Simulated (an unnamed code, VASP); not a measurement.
# Cross-check of BaS between VASP and the unnamed code, part 2 of 2

Aim: how closely do two programs agree when they are given the same cell, functional and k mesh?

VASP 6.6.1 and the unnamed code.

So far. Step 4 (Comparison): Among the levels compared (up to four filled and three empty ones at each point), filled levels agree within 82 meV and empty ones within 99 meV.

## 5. VASP: band structure, LDA, spin-orbit coupling

Level of this step: LDA, spin-orbit coupling; plane waves and PAW (Ba_sv, S) (VASP).

The same path points are solved in both programs, so levels can be compared one by one.

Input file INCAR:

```
SYSTEM = BaS
PREC = Accurate
ENCUT = 350
EDIFF = 1E-06
NELM = 100
ISMEAR = 0
SIGMA = 0.03
LREAL = .FALSE.
ALGO = Normal
GGA = CA
LNONCOLLINEAR = .TRUE.
MAGMOM = 0 0 0 0 0 0
NBANDS = 28
GGA_COMPAT = .FALSE.
LASPH = .TRUE.
LSORBIT = .TRUE.
LORBIT = 11
LWAVE = .FALSE.
LCHARG = .FALSE.
KPAR = 4
```

Input file POSCAR:

```
BaS
1.0
    0.0000000000      3.1937500000      3.1937500000
    3.1937500000      0.0000000000      3.1937500000
    3.1937500000      3.1937500000      0.0000000000
Ba S
1 1
Direct
    0.0000000000      0.0000000000      0.0000000000
    0.5000000000      0.5000000000      0.5000000000
```

Input file KPOINTS:

```
Automatic mesh
0
Gamma
6 6 6
0 0 0
```

Input file KPOINTS_OPT:

```
Line mode
10
Line-mode
Reciprocal
  0.00000000   0.00000000   0.00000000 GAMMA
  0.50000000   0.00000000   0.50000000 X

  0.50000000   0.00000000   0.50000000 X
  0.50000000   0.25000000   0.75000000 W

  0.50000000   0.25000000   0.75000000 W
  0.37500000   0.37500000   0.75000000 K

  0.37500000   0.37500000   0.75000000 K
  0.00000000   0.00000000   0.00000000 GAMMA

  0.00000000   0.00000000   0.00000000 GAMMA
  0.50000000   0.50000000   0.50000000 L

  0.50000000   0.50000000   0.50000000 L
  0.62500000   0.25000000   0.62500000 U

  0.62500000   0.25000000   0.62500000 U
  0.50000000   0.25000000   0.75000000 W

  0.50000000   0.25000000   0.75000000 W
  0.50000000   0.50000000   0.50000000 L

  0.50000000   0.50000000   0.50000000 L
  0.37500000   0.37500000   0.75000000 K

  0.62500000   0.25000000   0.62500000 U
  0.50000000   0.00000000   0.50000000 X
```

The projector-augmented-wave data sets are Ba_sv and S (LDA family, release 64).

Command:

```console
$ mpirun -np 4 vasp_ncl
```

Numbers of over 12 decimals in the logs are rounded to 6 here.

Log:

```text
[banner, memory and clock lines left out]
running    4 mpi-ranks, on    1 nodes
[...]
LDA part: xc-table for (Slater(with rela. corr.)+CA(PZ))
 , standard interpolation
 POSCAR, INCAR and KPOINTS ok, starting setup
[...]
entering main loop
       N       E                     dE             d eps       ncg     rms          rms(c)
DAV:   1     0.740706470492E+02    0.74071E+02   -0.54374E+03   896   0.733E+02
DAV:   2    -0.703060220993E+01   -0.81101E+02   -0.75578E+02  1240   0.167E+02
DAV:   3    -0.117417861251E+02   -0.47112E+01   -0.46719E+01  1200   0.415E+01
DAV:   4    -0.118911873031E+02   -0.14940E+00   -0.14926E+00  1332   0.639E+00
[...]
DAV:  11    -0.113645240275E+02   -0.47402E-04   -0.87552E-05  1020   0.611E-02    0.254E-02
DAV:  12    -0.113645334964E+02   -0.94689E-05   -0.14027E-05  1024   0.251E-02    0.666E-03
DAV:  13    -0.113645336562E+02   -0.15982E-06   -0.52502E-07   836   0.428E-03
   1 F= -.11364534E+02 E0= -.11364534E+02  d E =-.188298E-22  mag=    -0.0000    -0.0000     0.0000
 Start KPOINTS_OPT (optional k-point list driver)
k-point batch [1-16\100]
       N       E                     dE             ncg
DAV:   1    -0.644979287368E+03   -0.50093E+04      896
DAV:   2    -0.187908938239E+04   -0.12341E+04     1236
DAV:   3    -0.195723034664E+04   -0.78141E+02     1196
DAV:   4    -0.195952252021E+04   -0.22922E+01     1292
DAV:   5    -0.195955587537E+04   -0.33355E-01     1160
DAV:   6    -0.195955671168E+04   -0.83631E-03     1244
DAV:   7    -0.195955674194E+04   -0.30262E-04     1028
DAV:   8    -0.195955674336E+04   -0.14145E-05      808
DAV:   9    -0.195955674341E+04   -0.54829E-07      716
[...]
k-point batch [97-100\100]
       N       E                     dE             ncg
DAV:   1     0.452232502684E+04   -0.18143E+04      224
DAV:   2     0.422079062172E+04   -0.30153E+03      320
DAV:   3     0.420402496348E+04   -0.16766E+02      296
DAV:   4     0.420362685240E+04   -0.39811E+00      344
DAV:   5     0.420362252800E+04   -0.43244E-02      296
DAV:   6     0.420362239657E+04   -0.13143E-03      316
DAV:   7     0.420362239139E+04   -0.51842E-05      268
DAV:   8     0.420362239116E+04   -0.22362E-06      252
```

From OUTCAR (step 5):

```text
  Total       -0.7482040     -0.7482040     -0.7482040      0.0000000     -0.0000000     -0.0000000
  in kB      -18.3991536    -18.3991536    -18.3991536      0.0000000     -0.0000000     -0.0000000
  external PRESSURE =     -18.3991536 kB  Pullay stress =       0.0000000 kB

 POSITION                                       TOTAL-FORCE (eV/Angst)
 -----------------------------------------------------------------------------------
      0.00000      0.00000      0.00000         0.000000      0.000000      0.000000
      3.19375      3.19375      3.19375        -0.000000     -0.000000     -0.000000
 -----------------------------------------------------------------------------------
    total drift:                                0.000000      0.000000      0.000000

  FREE ENERGIE OF THE ION-ELECTRON SYSTEM (eV)
  ---------------------------------------------------
  free  energy   TOTEN  =       -11.3645336562 eV

  energy  without entropy=      -11.3645336562  energy(sigma->0) =      -11.36453366

 magnetization (x)
# of ion       s       p       d       tot
------------------------------------------
    1        0.000   0.000   0.000   0.000
    2       -0.000   0.000   0.000  -0.000
--------------------------------------------------
tot          0.000   0.000   0.000   0.000

 magnetization (y)
# of ion       s       p       d       tot
------------------------------------------
    1       -0.000   0.000   0.000  -0.000
    2       -0.000   0.000   0.000   0.000
--------------------------------------------------
tot         -0.000   0.000   0.000  -0.000

 magnetization (z)
# of ion       s       p       d       tot
------------------------------------------
    1        0.000   0.000   0.000   0.000
    2        0.000   0.000   0.000   0.000
--------------------------------------------------
tot          0.000   0.000   0.000   0.000

[... 1 part as in an earlier step ...]

[... 2 further parts left out ...]
[key lines of the parts left out:]
E-fermi :   1.4891
```

The run ends at a pressure of -1.84 GPa.

## 6. The unnamed code: band structure, LDA, spin-orbit coupling

The same cell, functional (in two slightly different forms), mesh and smearing now go to the unnamed code, which takes its cutoff from its data sets.

Input file input.yaml:

```yaml
crystal:
  lattice:
    - [0.0, 3.19375, 3.19375]
    - [3.19375, 0.0, 3.19375]
    - [3.19375, 3.19375, 0.0]
  atoms:
    - { symbol: Ba, position: [0.0, 0.0, 0.0] }
    - { symbol: S, position: [0.5, 0.5, 0.5] }
hamiltonian:
  xc: lda
  pseudopotentials: { kind: paw_fr }
magnetization:
  noncollinear: true
  spin_orbit: true
kpoints:
  mp_grid: { grid: [6, 6, 6] }
  band_path:
    path:
      - [0.0, 0.0, 0.0]
      - [0.16667, 0.0, 0.16667]
      - [0.33333, 0.0, 0.33333]
      - [0.5, 0.0, 0.5]
      - [0.5, 0.08333, 0.58333]
      - [0.5, 0.19444, 0.69444]
      - [0.5, 0.25, 0.75]
      - [0.45833, 0.29167, 0.75]
      - [0.40278, 0.34722, 0.75]
      - [0.375, 0.375, 0.75]
      - [0.20833, 0.20833, 0.41667]
      - [0.08333, 0.08333, 0.16667]
      - [0.0, 0.0, 0.0]
      - [0.22222, 0.22222, 0.22222]
      - [0.38889, 0.38889, 0.38889]
      - [0.51389, 0.47222, 0.51389]
      - [0.55556, 0.38889, 0.55556]
      - [0.61111, 0.27778, 0.61111]
      - [0.61111, 0.25, 0.63889]
      - [0.56944, 0.25, 0.68056]
      - [0.51389, 0.25, 0.73611]
      - [0.5, 0.27778, 0.72222]
      - [0.5, 0.38889, 0.61111]
      - [0.5, 0.47222, 0.52778]
      - [0.48611, 0.48611, 0.52778]
      - [0.43056, 0.43056, 0.63889]
      - [0.38889, 0.38889, 0.72222]
      - [0.59722, 0.19444, 0.59722]
      - [0.55556, 0.11111, 0.55556]
      - [0.5, 0.0, 0.5]
    npoints: 1
scf:
  occupations: { method: gaussian, width: 0.03 }
  n_extra_bands: 14
output:
  forces: true
  stress: true
  eigenvalues: true
  write_density: true
  write_potential: true
  elf: true
  volumetric_format: npy
```

Command:

```console
$ dft run input.yaml --threads 2 --pin off --max-ram 4608MiB --backend cpu --events-out ev --progress --plain --runs-dir out
```

Log:

```text
[...]
non-collinear run that drives no moment, with spin-orbit: no starting moment large enough to seed its density (crystal.atoms[].spin), no starting occupations that ask for one, no magnetisation constraint and no magnetic field, so the semilocal B_xc is pinned to zero
Crystal: 2 atoms, lattice volume = 65.153 Å³
Basis set: ecut = 420 eV, 1243 PW (Γ)
[...]
k-point 0: bands = [... 12 lower, 5.5811, 5.5811, 5.5811, 5.5811, 8.9189, 8.9189, 9.3202, 9.3202, ... 10 higher]
  k-point 1: bands = [... 12 lower, 5.1790, 5.1790, 5.2448, 5.2448, 9.3127, 9.3127, 9.7172, 9.7172, ... 10 higher]
  k-point 2: bands = [... 12 lower, 4.6828, 4.6828, 4.7263, 4.7263, 9.8085, 9.8085, 10.7775, 10.7775, ... 10 higher]
  k-point 15: bands = [... 12 lower, 5.0259, 5.0259, 5.2201, 5.2201, 8.6107, 8.6107, 10.8829, 10.8829, ... 10 higher]
[key lines of the parts left out:]
SCF converged after 7 iterations
Magnetization: |M| = 0.0000 μB,  M = (+0.0000, +0.0000, +0.0000) μB
Free energy (F): -6658.026199 eV
Fermi energy:    6.561204 eV
P = ⅓ Tr σ = -2.4790 GPa (-24.790 kbar)
```

Wall time 8.8 s (2 threads of Arm Neoverse V1, shared host); peak memory 0.46 GiB; 17 s of CPU time.

## 7. Side by side

What differs besides the data sets and the points named for the pairs above, as far as they apply: spin-orbit coupling enters by fully relativistic files in the unnamed code and inside the spheres in VASP; the two LDA forms differ slightly; the unnamed code makes its cores anew for this functional, VASP keeps those of its LDA data sets. Total energies have different zeros and are not compared.

The two programs side by side:

```
                     quantity  unnamed  VASP  difference
               pressure (GPa)   -2.48  -1.84       -0.64
gap over the path points (eV)   1.960  1.850      +0.110
```

Levels at points of the path, from each program's valence-band top (eV; 8 filled, then empty):

```
k (reciprocal lattice)                                                                          unnamed                                                                             VASP
     0.000 0.000 0.000      -10.31 -10.31 -0.14 -0.14 0.00 0.00 0.00 0.00 3.34 3.34 3.74 3.74 3.74 3.74      -10.37 -10.37 -0.15 -0.15 0.00 0.00 0.00 0.00 3.26 3.26 3.62 3.62 3.62 3.62
     0.167 0.000 0.167    -9.65 -9.65 -1.05 -1.05 -0.21 -0.21 -0.10 -0.10 3.11 3.11 4.04 4.04 4.63 4.63    -9.73 -9.73 -1.10 -1.10 -0.23 -0.23 -0.11 -0.11 3.01 3.01 3.96 3.96 4.56 4.56
     0.333 0.000 0.333    -9.73 -9.73 -1.14 -1.14 -0.27 -0.27 -0.12 -0.12 2.27 2.27 5.03 5.03 5.54 5.54    -9.80 -9.80 -1.21 -1.21 -0.30 -0.30 -0.15 -0.15 2.17 2.17 4.97 4.97 5.45 5.45
     0.500 0.000 0.500  -10.21 -10.21 -0.54 -0.54 -0.21 -0.21 -0.07 -0.07 1.96 1.96 5.88 5.88 5.92 5.92  -10.27 -10.27 -0.61 -0.61 -0.25 -0.25 -0.10 -0.10 1.85 1.85 5.78 5.78 5.80 5.80
     0.500 0.083 0.583    -9.98 -9.98 -0.57 -0.57 -0.42 -0.42 -0.21 -0.21 2.26 2.26 5.95 5.95 6.42 6.42  -10.05 -10.05 -0.64 -0.64 -0.46 -0.46 -0.25 -0.25 2.17 2.17 5.85 5.85 6.33 6.33
     0.500 0.194 0.694    -9.61 -9.61 -1.04 -1.04 -0.56 -0.56 -0.39 -0.39 3.36 3.36 4.89 4.89 6.16 6.16    -9.68 -9.68 -1.10 -1.10 -0.63 -0.63 -0.45 -0.45 3.31 3.31 4.89 4.89 6.06 6.06
     0.500 0.250 0.750    -9.55 -9.55 -1.14 -1.14 -0.57 -0.57 -0.42 -0.42 4.07 4.07 4.10 4.10 6.22 6.22    -9.62 -9.62 -1.21 -1.21 -0.64 -0.64 -0.48 -0.48 4.05 4.05 4.08 4.08 6.12 6.12
     0.458 0.292 0.750    -9.56 -9.56 -1.11 -1.11 -0.58 -0.58 -0.44 -0.44 3.58 3.58 4.69 4.69 6.26 6.26    -9.63 -9.63 -1.17 -1.17 -0.65 -0.65 -0.50 -0.50 3.54 3.54 4.69 4.69 6.17 6.17
     0.403 0.347 0.750    -9.59 -9.59 -1.01 -1.01 -0.61 -0.61 -0.51 -0.51 3.17 3.17 5.51 5.51 6.46 6.46    -9.66 -9.66 -1.07 -1.07 -0.67 -0.67 -0.57 -0.57 3.11 3.11 5.53 5.53 6.37 6.37
     0.375 0.375 0.750    -9.60 -9.60 -0.99 -0.99 -0.62 -0.62 -0.52 -0.52 3.12 3.12 5.71 5.71 6.48 6.48    -9.67 -9.67 -1.05 -1.05 -0.68 -0.68 -0.58 -0.58 3.06 3.06 5.75 5.75 6.41 6.41
```

Among the levels compared (up to four filled and three empty ones at each point), filled levels agree within 82 meV and empty ones within 118 meV.

## 8. The unnamed code: band structure, r2SCAN, spin-orbit coupling

The same path points are solved in both programs, so levels can be compared one by one.

Changes to input.yaml since step 6:

```diff
@@ -9,3 +9,3 @@
 hamiltonian:
-  xc: lda
+  xc: r2scan
   pseudopotentials: { kind: paw_fr }
@@ -56,5 +56 @@
   eigenvalues: true
-  write_density: true
-  write_potential: true
-  elf: true
-  volumetric_format: npy
```

Log:

```text
[...]
Crystal: 2 atoms, lattice volume = 65.153 Å³
Basis set: ecut = 500 eV, 1639 PW (Γ), exchange–correlation on 144×144×144 points (64 copies of the dense FFT grid, shifted against one another)
Bands: 30, of which v1, the nominal top of the filled ones, is band 16 counted from 1 (15 counted from 0)
[...]
k-point 1: bands = [... 12 lower, 5.2173, 5.2173, 5.2785, 5.2785, 9.9487, 9.9487, 10.3356, 10.3356, ... 10 higher]
  k-point 2: bands = [... 12 lower, 4.7280, 4.7280, 4.7700, 4.7700, 10.4435, 10.4435, 11.4254, 11.4254, ... 10 higher]
  k-point 15: bands = [... 12 lower, 5.0756, 5.0756, 5.2617, 5.2617, 9.1823, 9.1823, 11.5331, 11.5331, ... 10 higher]
[key lines of the parts left out:]
SCF converged after 7 iterations
Magnetization: |M| = 0.0000 μB,  M = (+0.0000, +0.0000, +0.0000) μB
Free energy (F): -6861.415713 eV
Fermi energy:    6.854294 eV
P = ⅓ Tr σ = 0.8044 GPa (8.044 kbar)
```

Wall time 18 s (2 threads); peak memory 0.7 GiB; 35 s of CPU time.

## 9. VASP: band structure, r2SCAN, spin-orbit coupling

The same cell, functional, mesh and smearing now go to VASP, with its own data sets and cutoff.

Changes to INCAR since step 5:

```diff
@@ -9,3 +9,4 @@
 ALGO = Normal
-GGA = CA
+METAGGA = R2SCAN
+LASPH = .TRUE.
 LNONCOLLINEAR = .TRUE.
@@ -14,3 +15,2 @@
 GGA_COMPAT = .FALSE.
-LASPH = .TRUE.
 LSORBIT = .TRUE.
```

POSCAR is that of step 5.

KPOINTS is that of step 5.

KPOINTS_OPT is that of step 5.

PAW data sets: Ba_sv and S (PBE family, release 64).

Command:

```console
$ mpirun -np 4 vasp_ncl
```

Log:

```text
[banner, memory and clock lines left out]
running    4 mpi-ranks, on    1 nodes
[...]
|                                                                             |
|               ----> ADVICE to this user running VASP <----                  |
|                                                                             |
|     You enforced a specific xc type in the INCAR file but a different       |
|     [... a line on the potential file left out ...]
|     I HOPE YOU KNOW WHAT YOU ARE DOING!                                     |
|                                                                             |

 LDA part: xc-table for (None), standard interpolation
 POSCAR, INCAR and KPOINTS ok, starting setup
[...]
entering main loop
       N       E                     dE             d eps       ncg     rms          rms(c)
DAV:   1     0.463998229490E+02    0.46400E+02   -0.55628E+03   896   0.753E+02
DAV:   2    -0.383996602992E+02   -0.84799E+02   -0.78925E+02  1240   0.173E+02
[...]
DAV:  13    -0.393820158156E+02   -0.67383E-06   -0.12173E-06   896   0.104E-02
   1 F= -.39382016E+02 E0= -.39382016E+02  d E =-.934591E-17  mag=     0.0000    -0.0000     0.0000
 Start KPOINTS_OPT (optional k-point list driver)
k-point batch [1-16\100]
       N       E                     dE             ncg
DAV:   1    -0.631729012816E+03   -0.49960E+04      896
DAV:   2    -0.195700837926E+04   -0.13253E+04     1240
DAV:   3    -0.203746129182E+04   -0.80453E+02     1164
DAV:   4    -0.203951242730E+04   -0.20511E+01     1328
DAV:   5    -0.203953736354E+04   -0.24936E-01     1124
DAV:   6    -0.203953789737E+04   -0.53383E-03     1220
DAV:   7    -0.203953791497E+04   -0.17598E-04     1044
DAV:   8    -0.203953791570E+04   -0.73716E-06      804
[...]
k-point batch [97-100\100]
       N       E                     dE             ncg
DAV:   1     0.452518106563E+04   -0.18114E+04      224
DAV:   2     0.420103094733E+04   -0.32415E+03      324
DAV:   3     0.418392357416E+04   -0.17107E+02      272
DAV:   4     0.418355336404E+04   -0.37021E+00      376
DAV:   5     0.418355100763E+04   -0.23564E-02      276
DAV:   6     0.418355095673E+04   -0.50900E-04      324
DAV:   7     0.418355095514E+04   -0.15875E-05      268
DAV:   8     0.418355095508E+04   -0.61359E-07      236
```

OUTCAR, selected parts (step 9):

```text
  Total        0.5764327      0.5764327      0.5764327      0.0000000     -0.0000000      0.0000000
  in kB       14.1751098     14.1751098     14.1751098      0.0000000     -0.0000000      0.0000000
  external PRESSURE =      14.1751098 kB  Pullay stress =       0.0000000 kB

 POSITION                                       TOTAL-FORCE (eV/Angst)
 -----------------------------------------------------------------------------------
      0.00000      0.00000      0.00000         0.000000      0.000000      0.000000
      3.19375      3.19375      3.19375         0.000000      0.000000     -0.000000
 -----------------------------------------------------------------------------------
    total drift:                                0.000000      0.000000      0.000000

  FREE ENERGIE OF THE ION-ELECTRON SYSTEM (eV)
  ---------------------------------------------------
  free  energy   TOTEN  =       -39.3820158156 eV

  energy  without entropy=      -39.3820158156  energy(sigma->0) =      -39.38201582

 magnetization (x)
# of ion       s       p       d       tot
------------------------------------------
    1        0.000  -0.000   0.000   0.000
    2        0.000   0.000   0.000   0.000
--------------------------------------------------
tot          0.000   0.000   0.000   0.000

 magnetization (y)
# of ion       s       p       d       tot
------------------------------------------
    1       -0.000   0.000   0.000  -0.000
    2        0.000   0.000   0.000   0.000
--------------------------------------------------
tot          0.000   0.000   0.000   0.000

 magnetization (z)
# of ion       s       p       d       tot
------------------------------------------
    1       -0.000   0.000  -0.000  -0.000
    2       -0.000   0.000   0.000  -0.000
--------------------------------------------------
tot         -0.000   0.000  -0.000  -0.000

[... 2 parts as in an earlier step ...]

[... 1 further part left out ...]
[key lines of the parts left out:]
E-fermi :   1.4332
```

The run ends at a pressure of 1.42 GPa.

## 10. Side by side

What differs besides the data sets and the points named for the pairs above, as far as they apply: VASP keeps PBE cores, the unnamed code makes them for the functional; the cutoff is 500 eV in the unnamed code and 350 eV in VASP. Total energies have different zeros and are not compared.

Compared:

```
                     quantity  unnamed  VASP  difference
               pressure (GPa)    0.80   1.42       -0.61
gap over the path points (eV)   2.510  2.413      +0.097
```

Levels at points of the path, from each program's valence-band top (eV; 6 filled, then empty):

```
k (reciprocal lattice)                                                            unnamed                                                               VASP
     0.000 0.000 0.000      -0.14 -0.14 0.00 0.00 0.00 0.00 4.28 4.28 4.33 4.33 4.33 4.33      -0.14 -0.14 0.00 0.00 0.00 0.00 4.17 4.17 4.23 4.23 4.23 4.23
     0.167 0.000 0.167  -0.99 -0.99 -0.19 -0.19 -0.09 -0.09 3.69 3.69 4.91 4.91 5.24 5.24  -1.04 -1.04 -0.21 -0.21 -0.10 -0.10 3.61 3.61 4.82 4.82 5.19 5.19
     0.333 0.000 0.333  -1.09 -1.09 -0.25 -0.25 -0.11 -0.11 2.83 2.83 5.91 5.91 6.18 6.18  -1.17 -1.17 -0.28 -0.28 -0.14 -0.14 2.74 2.74 5.85 5.85 6.11 6.11
     0.500 0.000 0.500  -0.52 -0.52 -0.20 -0.20 -0.07 -0.07 2.51 2.51 6.56 6.56 6.77 6.77  -0.59 -0.59 -0.24 -0.24 -0.10 -0.10 2.41 2.41 6.47 6.47 6.67 6.67
     0.500 0.083 0.583  -0.54 -0.54 -0.40 -0.40 -0.20 -0.20 2.81 2.81 6.70 6.70 7.15 7.15  -0.61 -0.61 -0.45 -0.45 -0.23 -0.23 2.72 2.72 6.62 6.62 7.08 7.08
     0.500 0.194 0.694  -1.00 -1.00 -0.53 -0.53 -0.37 -0.37 3.92 3.92 5.50 5.50 6.90 6.90  -1.06 -1.06 -0.60 -0.60 -0.43 -0.43 3.88 3.88 5.52 5.52 6.83 6.83
     0.500 0.250 0.750  -1.10 -1.10 -0.53 -0.53 -0.40 -0.40 4.66 4.66 4.69 4.69 6.96 6.96  -1.16 -1.16 -0.60 -0.60 -0.46 -0.46 4.64 4.64 4.68 4.68 6.88 6.88
     0.458 0.292 0.750  -1.06 -1.06 -0.54 -0.54 -0.42 -0.42 4.15 4.15 5.30 5.30 7.00 7.00  -1.12 -1.12 -0.61 -0.61 -0.48 -0.48 4.12 4.12 5.31 5.31 6.93 6.93
     0.403 0.347 0.750  -0.95 -0.95 -0.58 -0.58 -0.48 -0.48 3.74 3.74 6.15 6.15 7.21 7.21  -1.02 -1.02 -0.64 -0.64 -0.55 -0.55 3.69 3.69 6.18 6.18 7.14 7.14
     0.375 0.375 0.750  -0.93 -0.93 -0.60 -0.60 -0.50 -0.50 3.68 3.68 6.36 6.36 7.20 7.20  -0.99 -0.99 -0.65 -0.65 -0.56 -0.56 3.63 3.63 6.40 6.40 7.16 7.16
```

Among the levels compared (up to four filled and three empty ones at each point), filled levels agree within 85 meV and empty ones within 100 meV.

## 11. Summary of results

```yaml
difference_in_gap_over_the_path_points_band_structure_pbe: 0.099 eV
difference_in_pressure_band_structure_pbe: -0.61 GPa
difference_in_gap_over_the_path_points_band_structure_lda_spin_orbit_coupling: 0.11 eV
difference_in_pressure_band_structure_lda_spin_orbit_coupling: -0.64 GPa
difference_in_gap_over_the_path_points_band_structure_r2scan_spin_orbit_coupling: 0.097 eV
difference_in_pressure_band_structure_r2scan_spin_orbit_coupling: -0.61 GPa
```

**Reading.** The difference in gap over the path points is 0.11 eV (band structure, LDA, spin-orbit coupling), beyond the 0.08 eV picked in this series as the mark of a large difference. 1 further run on this material is not shown. Differences of this kind measure data sets and numerical settings, not the functional's error against experiment.

[Lines on the potential files, build, host, timing and source positions are cut from VASP's logs without a mark.]

[Logs are printed without paths, hosts, clocks, repeated set-up lines and the standing remarks that a program may print on its own settings, such as how far it seeks lower states.]

[Hosts, paths, dates, database ids (printed as entryN), source tags and the programs' standing remarks are cut or masked in the printed files.]
